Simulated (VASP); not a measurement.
# HC32 (a cell with a defect) in VASP: electric field gradients with PBE

Aim: the electric field gradients of HC32 (a cell with a defect) with PBE.

Program: VASP 6.6.1. These are calculated values, not measurements. Logs are shortened: lines on timing, memory, paths and dates and some standing lists are left out, and cuts for length are marked.

## (1) The cell of the first run

The cell holds a defect, 33 atoms: a = 6.186 Å, b = 6.186 Å, c = 6.186 Å, α = 109.47°, β = 109.47°, γ = 109.47°.

## (2) Electric field gradients, PBE, collinear spin

File INCAR:

```
PREC     = Accurate       # precision mode
ENCUT    = 520            # plane-wave cutoff, eV
EDIFF    = 1E-8           # SCF threshold, eV
ISMEAR   = 0              # smearing method
SIGMA    = 0.01           # smearing width, eV
LREAL    = F              # projectors in reciprocal space
LASPH    = T              # aspherical terms in the spheres
NELM     = 200            # most SCF steps
ALGO     = Normal         # electronic algorithm
ISIF     = 2              # what is computed and relaxed
LWAVE    = F              # write WAVECAR
LCHARG   = F              # write CHGCAR
ISPIN    = 2              # spin polarisation
MAGMOM   = 0.01 0.01 0 0 0.01 0 0.12 0 -0.01 0 0 -0.01 0.01 0.01 0.01 -0.01 0.01 0.01 -0.01 0.01 0 -0.01 -0.01 0 0 0.01 0 0.12 0.01 0.01 0 0 0.02 # initial moments
LORBIT   = 11             # projections on sites
NUPDOWN  = 1.0            # fixed moment
GGA      = PE             # functional
LEFG     = T            
NBANDS   = 90             # bands
GGA_COMPAT= F
```

File KPOINTS:

```
Automatic mesh
0
Gamma
  1 1 1
  0.25 0.25 0.25
```

File POSCAR:

```
HC32
1.0
   -3.5716218665      3.5716218665      3.5716218665
    3.5716218665     -3.5716218665      3.5716218665
    3.5716218665      3.5716218665     -3.5716218665
C H
32 1
Direct
    0.0000000000      0.0000000000      0.0000000000
    0.0000000000      0.2500000000      0.7500000000
    0.0000000000      0.5000000000      0.5000000000
    0.0000000000      0.7500000000      0.2500000000
    0.2500000000      0.0000000000      0.7500000000
    0.2500000000      0.2500000000      0.5000000000
    0.2051464300      0.4551464300      0.2051464300
    0.2500000000      0.7500000000      0.0000000000
    0.5000000000      0.0000000000      0.5000000000
    0.5000000000      0.2500000000      0.2500000000
    0.5000000000      0.5000000000      0.0000000000
    0.5000000000      0.7500000000      0.7500000000
    0.7500000000      0.0000000000      0.2500000000
    0.7500000000      0.2500000000      0.0000000000
    0.7500000000      0.5000000000      0.7500000000
    0.7500000000      0.7500000000      0.5000000000
    0.0000000000      0.0000000000      0.7500000000
    0.0000000000      0.2500000000      0.5000000000
    0.0000000000      0.5000000000      0.2500000000
    0.0000000000      0.7500000000      0.0000000000
    0.2500000000      0.0000000000      0.5000000000
    0.2500000000      0.2500000000      0.2500000000
    0.2500000000      0.5000000000      0.0000000000
    0.2500000000      0.7500000000      0.7500000000
    0.5000000000      0.0000000000      0.2500000000
    0.5000000000      0.2500000000      0.0000000000
    0.5000000000      0.5000000000      0.7500000000
    0.5448535700      0.7948535700      0.5448535700
    0.7500000000      0.0000000000      0.0000000000
    0.7500000000      0.2500000000      0.7500000000
    0.7500000000      0.5000000000      0.5000000000
    0.7500000000      0.7500000000      0.2500000000
    0.3922890000      0.5965570000      0.3861540000
```

Potentials or basis: VASP PAW PBE potentials, release 64 (C, H).

The run is started by

```sh
$ cat potpaw_PBE.64/C/POTCAR potpaw_PBE.64/H/POTCAR > POTCAR
$ mpirun -np 1 vasp_std > vasp.out
```

OUTCAR:

```text
PREC = Accurate
   ENCUT = 520
   EDIFF = 1E-8
   ISMEAR = 0
   LREAL = F
   LASPH = T
   NELM = 200
   ISIF = 2
   ISPIN = 2
   LORBIT = 11
   NUPDOWN = 1.0
   GGA = PE

 ion  position               nearest neighbor table
   1  0.000  0.000  0.000-  17 1.55  20 1.55  22 1.55  29 1.55
   2  0.000  0.250  0.750-  17 1.55  18 1.55  23 1.55  30 1.55
   3  0.000  0.500  0.500-  18 1.55  19 1.55  24 1.55  31 1.55
   4  0.000  0.750  0.250-  19 1.55  20 1.55  21 1.55  32 1.55
   5  0.250  0.000  0.750-  17 1.55  21 1.55  24 1.55  26 1.55
   6  0.250  0.250  0.500-  18 1.55  21 1.55  22 1.55  27 1.55
[... 24 lines left out ...]
  31  0.750  0.500  0.500-   3 1.55  10 1.55  15 1.55  16 1.55
  32  0.750  0.750  0.250-   4 1.55  11 1.55  13 1.55  16 1.55
  33  0.392  0.597  0.386-   7 1.08  28 1.08

  LATTYP: Found a body centered cubic cell.
 ALAT       =     7.1432437330

  Lattice vectors:

 A1 = (  -3.5716218665,   3.5716218665,   3.5716218665)
 A2 = (   3.5716218665,  -3.5716218665,   3.5716218665)
 A3 = (   3.5716218665,   3.5716218665,  -3.5716218665)

Analysis of symmetry for initial positions (statically):
=====================================================================
 Subroutine PRICEL returns:
 Original cell was already a primitive cell.

 Routine SETGRP: Setting up the symmetry group for a
 body centered cubic supercell.

 Subroutine GETGRP returns: Found  1 space group operations
 (whereof  1 operations were pure point group operations)
 out of a pool of 48 trial point group operations.

The static configuration has the point symmetry C_1 .

Analysis of symmetry for dynamics (positions and initial velocities):
=====================================================================
 Subroutine PRICEL returns:
 Original cell was already a primitive cell.

 Routine SETGRP: Setting up the symmetry group for a
 body centered cubic supercell.

 Subroutine GETGRP returns: Found  1 space group operations
 (whereof  1 operations were pure point group operations)
 out of a pool of 48 trial point group operations.

The dynamic configuration has the point symmetry C_1 .

Analysis of structural, dynamic, and magnetic symmetry:
=====================================================================
 Subroutine PRICEL returns:
 Original cell was already a primitive cell.

 Routine SETGRP: Setting up the symmetry group for a
 body centered cubic supercell.

 Subroutine GETGRP returns: Found  1 space group operations
 (whereof  1 operations were pure point group operations)
 out of a pool of 48 trial point group operations.

The overall configuration has the point symmetry C_1 .

 Subroutine INISYM returns: Found  1 space group operations
 (whereof  1 operations are pure point group operations),
 and found     1 'primitive' translations

----------------------------------------------------------------------------------------

                                     Primitive cell

  volume of cell :     182.2453

  direct lattice vectors                    reciprocal lattice vectors
    -3.571621867  3.571621867  3.571621867     0.000000000  0.139992423  0.139992423
     3.571621867 -3.571621867  3.571621867     0.139992423  0.000000000  0.139992423
     3.571621867  3.571621867 -3.571621867     0.139992423  0.139992423  0.000000000

  length of vectors
     6.186230538  6.186230538  6.186230538     0.197979184  0.197979184  0.197979184

  position of ions in fractional coordinates (direct lattice)
     0.000000000  0.000000000  0.000000000
     0.000000000  0.250000000  0.750000000
     0.000000000  0.500000000  0.500000000
     0.000000000  0.750000000  0.250000000
     0.250000000  0.000000000  0.750000000
     0.250000000  0.250000000  0.500000000
[... 25 lines left out ...]
     0.750000000  0.750000000  0.250000000
     0.392289000  0.596557000  0.386154000
[... 124 lines left out ...]

 Free energy of the ion-electron system (eV)
  ---------------------------------------------------
  ext. energy  EPLUGINS =         0.00000000
  ---------------------------------------------------
  free energy    TOTEN  =      -287.26095077 eV

  energy without entropy =     -287.26095077  energy(sigma->0) =     -287.26095077

 E-fermi :   8.3296     XC(G=0): -13.2489

 val. band max:       11.8052439354   @ k =   0.2500   0.2500   0.2500
 cond. band min:      12.8354337568   @ k =   0.2500   0.2500   0.2500
 fundamental gap:      1.0301898214
 Fermi energy:        11.9361631956

 spin component 1

 k-point     1 :       0.2500    0.2500    0.2500
  band No.  band energies     occupation
      1     -10.5115      1.00000
      2     -10.1433      1.00000
      3      -9.9958      1.00000
      4      -9.9948      1.00000
      5      -6.5376      1.00000
      6      -6.2392      1.00000
[... 68 lines left out ...]
     75      16.0572      0.00000
     76      16.0973      0.00000
 Fermi energy:         8.3295617215

 spin component 2

 k-point     1 :       0.2500    0.2500    0.2500
  band No.  band energies     occupation
      1     -10.3430      1.00000
      2     -10.0872      1.00000
      3      -9.9797      1.00000
      4      -9.9752      1.00000
      5      -6.3132      1.00000
      6      -6.0627      1.00000
[... 68 lines left out ...]
     75      16.0925      0.00000
     76      16.1285      0.00000
 [bands above 76 left out]

------------------------ aborting loop because EDIFF is reached ----------------------------------------

  FORCE on cell =-STRESS in cart. coord.  units (eV):
  Direction    XX          YY          ZZ          XY          YZ          ZX
  --------------------------------------------------------------------------------------
  -------------------------------------------------------------------------------------
  Total       14.0357629     13.9311789     14.0728012      9.2560000      9.2870639      9.3668038
  in kB      123.3929070    122.4734752    123.7185226     81.3724731     81.6455665     82.3465856
  external PRESSURE =     123.1949683 kB  Pullay stress =       0.0000000 kB

 VOLUME and BASIS-vectors are now :
 -----------------------------------------------------------------------------
  energy-cutoff  :      520.00
  volume of cell :      182.25
      direct lattice vectors                 reciprocal lattice vectors
    -3.571621867  3.571621867  3.571621867     0.000000000  0.139992423  0.139992423
     3.571621867 -3.571621867  3.571621867     0.139992423  0.000000000  0.139992423
     3.571621867  3.571621867 -3.571621867     0.139992423  0.139992423  0.000000000

 POSITION                                       TOTAL-FORCE (eV/Angst)
 -----------------------------------------------------------------------------------
      0.00000      0.00000      0.00000        -0.710093      0.491791     -0.710793
      3.57162      1.78581     -1.78581        -0.616112     -0.622424      0.425174
      3.57162      0.00000      0.00000        -0.073939      0.135164      0.144375
      3.57162     -1.78581      1.78581        -0.067893      0.153216      0.158269
      1.78581      3.57162     -1.78581         0.253153      0.122225      0.126622
      1.78581      1.78581      0.00000         0.185186     -0.084253      0.125620
[... 25 lines left out ...]
      0.89291      0.89291      4.46453         0.087112     -0.185450     -0.150760
      2.10876      0.64963      2.15259         0.114459     -0.166799      0.076938
 -----------------------------------------------------------------------------------
    total drift:                                0.000020      0.000003      0.000011

  FREE ENERGIE OF THE ION-ELECTRON SYSTEM (eV)
  ---------------------------------------------------
  free  energy   TOTEN  =      -287.2609507735 eV

  energy  without entropy=     -287.2609507735  energy(sigma->0) =     -287.26095077

 Electric field gradients (V/A^2)
---------------------------------------------------------------------
 ion       V_xx      V_yy      V_zz      V_xy      V_xz      V_yz
---------------------------------------------------------------------
   1       0.532    -1.074     0.542    -0.666    -0.074    -0.645
   2       0.473     0.461    -0.934    -0.011    -0.495    -0.310
   3       0.173    -0.140    -0.033     0.550    -1.386     0.002
   4       0.246    -0.096    -0.150    -1.298     0.649    -0.009
   5      -0.299     0.118     0.182     0.716     0.701    -1.567
   6      -0.181     0.138     0.042     0.967    -0.215    -1.288
[... 25 lines left out ...]
  32       0.189    -0.164    -0.025     0.881    -1.278    -0.157
  33      -0.404     1.435    -1.031    23.953    26.000    24.466
---------------------------------------------------------------------

 Electric field gradients after diagonalization (V/A^2)
 (convention: |V_zz| > |V_xx| > |V_yy|)
----------------------------------------------------------------------
 ion       V_xx      V_yy      V_zz     asymmetry (V_yy - V_xx)/ V_zz
----------------------------------------------------------------------
   1       0.899     0.611    -1.510       0.190
   2       0.673     0.474    -1.147       0.173
   3      -1.434    -0.124     1.558       0.841
   4      -1.388    -0.147     1.535       0.809
   5       1.717     0.289    -2.006       0.712
   6      -1.458    -0.306     1.765       0.653
[... 25 lines left out ...]
  32      -1.420    -0.266     1.686       0.684
  33     -26.777   -22.837    49.613       0.079
----------------------------------------------------------------------

           NMR quadrupolar parameters

 Cq : quadrupolar parameter    Cq=e*Q*V_zz/h
 eta: asymmetry parameters     (V_yy - V_xx)/ V_zz
 Q  : nuclear electric quadrupole moment in mb (millibarn)
----------------------------------------------------------------------
 ion       Cq(MHz)       eta       Q (mb)
----------------------------------------------------------------------
   1      -0.004       0.190       1.000
   2      -0.003       0.173       1.000
   3       0.004       0.841       1.000
   4       0.004       0.809       1.000
   5      -0.005       0.712       1.000
   6       0.004       0.653       1.000
[... 25 lines left out ...]
  32       0.004       0.684       1.000
  33       0.120       0.079       1.000
----------------------------------------------------------------------

 total charge

# of ion       s       p       d       tot
------------------------------------------
    1        0.825   1.752   0.000   2.577
    2        0.825   1.752   0.000   2.577
    3        0.821   1.752   0.000   2.573
    4        0.821   1.751   0.000   2.573
    5        0.824   1.753   0.000   2.577
    6        0.822   1.752   0.000   2.574
[... 25 lines left out ...]
   32        0.821   1.752   0.000   2.573
   33        0.775   0.150   0.000   0.925
--------------------------------------------------
tot         27.197  56.693   0.000  83.889

 magnetization (x)

# of ion       s       p       d       tot
------------------------------------------
    1        0.004   0.007   0.000   0.012
    2        0.004   0.007   0.000   0.011
    3        0.001   0.002   0.000   0.003
    4        0.001   0.002   0.000   0.003
    5        0.004   0.003   0.000   0.007
    6        0.001   0.002   0.000   0.003
[... 25 lines left out ...]
   32        0.001   0.002   0.000   0.003
   33       -0.012   0.069   0.000   0.057
--------------------------------------------------
tot          0.078   0.619   0.000   0.697
```

It took 2.5 min on 1 thread of Intel Xeon 8259CL, shared host; peak memory 0.4 GiB.

Results:

```yaml
Free_energy: -287.2610 eV
Pressure: 12.3 GPa
Largest_force: 2.899 eV/Å
Net_moment: 1.00 μB per cell
Site_moments: C +0.01, +0.00, +0.28, -0.01 (each value once); H +0.06 μB
Largest_electric_field_gradient_by_atom: C -1.5, -1.1, +1.6, +1.5, -2.0, +1.8, -14.1, -3.7, +1.7, -4.1, -3.8, -1.4, -1.8, -2.1, -3.2, -4.2, -13.8, -1.0 (each value once); H +49.6 V/Å²
Valence_electrons_inside_the_program's_atomic_spheres: C 2.58, 2.57, 2.76, 2.60, 2.61 (each value once); H 0.93
```

Forces in eV/Å, atoms in the order of the input:
```
C   -0.710  0.492 -0.711
C   -0.616 -0.622  0.425
C   -0.074  0.135  0.144
C   -0.068  0.153  0.158
C    0.253  0.122  0.127
C    0.185 -0.084  0.126
C   -1.493 -1.962 -1.525
C    0.164  0.153 -0.072
C    0.864  0.329  0.873
C    0.117 -0.081  0.179
C    0.140  0.136 -0.077
C    1.501  1.436  0.632
C    0.124  0.118  0.252
C    0.412 -0.606 -0.601
C    0.094  0.237  0.092
C    0.669  1.548  1.624
C   -0.479  0.684  0.690
C   -0.101 -0.111 -0.244
C   -0.426 -0.999 -1.024
C   -0.130 -0.254 -0.131
C   -0.152  0.063 -0.143
C   -1.810 -0.726 -1.827
C   -1.104 -1.094 -0.475
C   -0.153 -0.181  0.085
C   -0.140  0.064 -0.151
C   -0.241 -0.106 -0.096
C   -0.147 -0.120  0.079
C    1.790  1.459  1.714
C    0.676  0.669 -0.469
C    0.575 -0.387  0.574
C    0.078 -0.113 -0.154
C    0.087 -0.185 -0.151
H    0.114 -0.167  0.077
```

Stress tensor (GPa, compression positive):
```
12.34  8.14  8.23
 8.14 12.25  8.16
 8.23  8.16 12.37
```

Electric field gradients, principal values (V/Å²):
| atom | least | middle | greatest (by size) |
| --- | --- | --- | --- |
| 1 C | 0.611 | 0.899 | -1.510 |
| 2 C | 0.474 | 0.673 | -1.147 |
| 3 C | -0.124 | -1.434 | 1.558 |
| 4 C | -0.147 | -1.388 | 1.535 |
| 5 C | 0.289 | 1.717 | -2.006 |
| 6 C | -0.306 | -1.458 | 1.765 |
| 7 C | 5.631 | 8.421 | -14.052 |
| 8 C | -0.162 | -1.372 | 1.534 |
| 9 C | 0.810 | 2.909 | -3.719 |
| 10 C | -0.291 | -1.446 | 1.737 |
| 11 C | -0.134 | -1.397 | 1.531 |
| 12 C | 1.180 | 2.890 | -4.071 |
| 13 C | 0.235 | 1.726 | -1.961 |
| 14 C | 0.426 | 0.649 | -1.075 |
| 15 C | -0.058 | -1.591 | 1.649 |
| 16 C | 1.104 | 2.740 | -3.844 |
| 17 C | 0.628 | 0.822 | -1.450 |
| 18 C | 0.040 | 1.715 | -1.755 |
| 19 C | 1.031 | 3.041 | -4.072 |
| 20 C | 0.381 | 1.688 | -2.068 |
| 21 C | -0.114 | -1.468 | 1.582 |
| 22 C | 0.829 | 2.335 | -3.164 |
| 23 C | 1.120 | 3.074 | -4.194 |
| 24 C | -0.237 | -1.397 | 1.634 |
| 25 C | -0.110 | -1.483 | 1.592 |
| 26 C | -0.004 | -1.695 | 1.699 |
| 27 C | -0.176 | -1.337 | 1.513 |
| 28 C | 6.188 | 7.650 | -13.839 |
| 29 C | 0.612 | 0.785 | -1.397 |
| 30 C | 0.329 | 0.621 | -0.951 |
| 31 C | -0.198 | -1.355 | 1.553 |
| 32 C | -0.266 | -1.420 | 1.686 |
| 33 H | -22.837 | -26.777 | 49.613 |

Caveat: the k points lie up to 1.24 Å⁻¹ apart, too coarse for converged energies, forces and pressures; without QUAD_EFG the Cq values of the log hold for a quadrupole moment of 1 mb, not for the nuclei; the total moment is fixed, so each spin has its own Fermi level and the state may be an excited one.
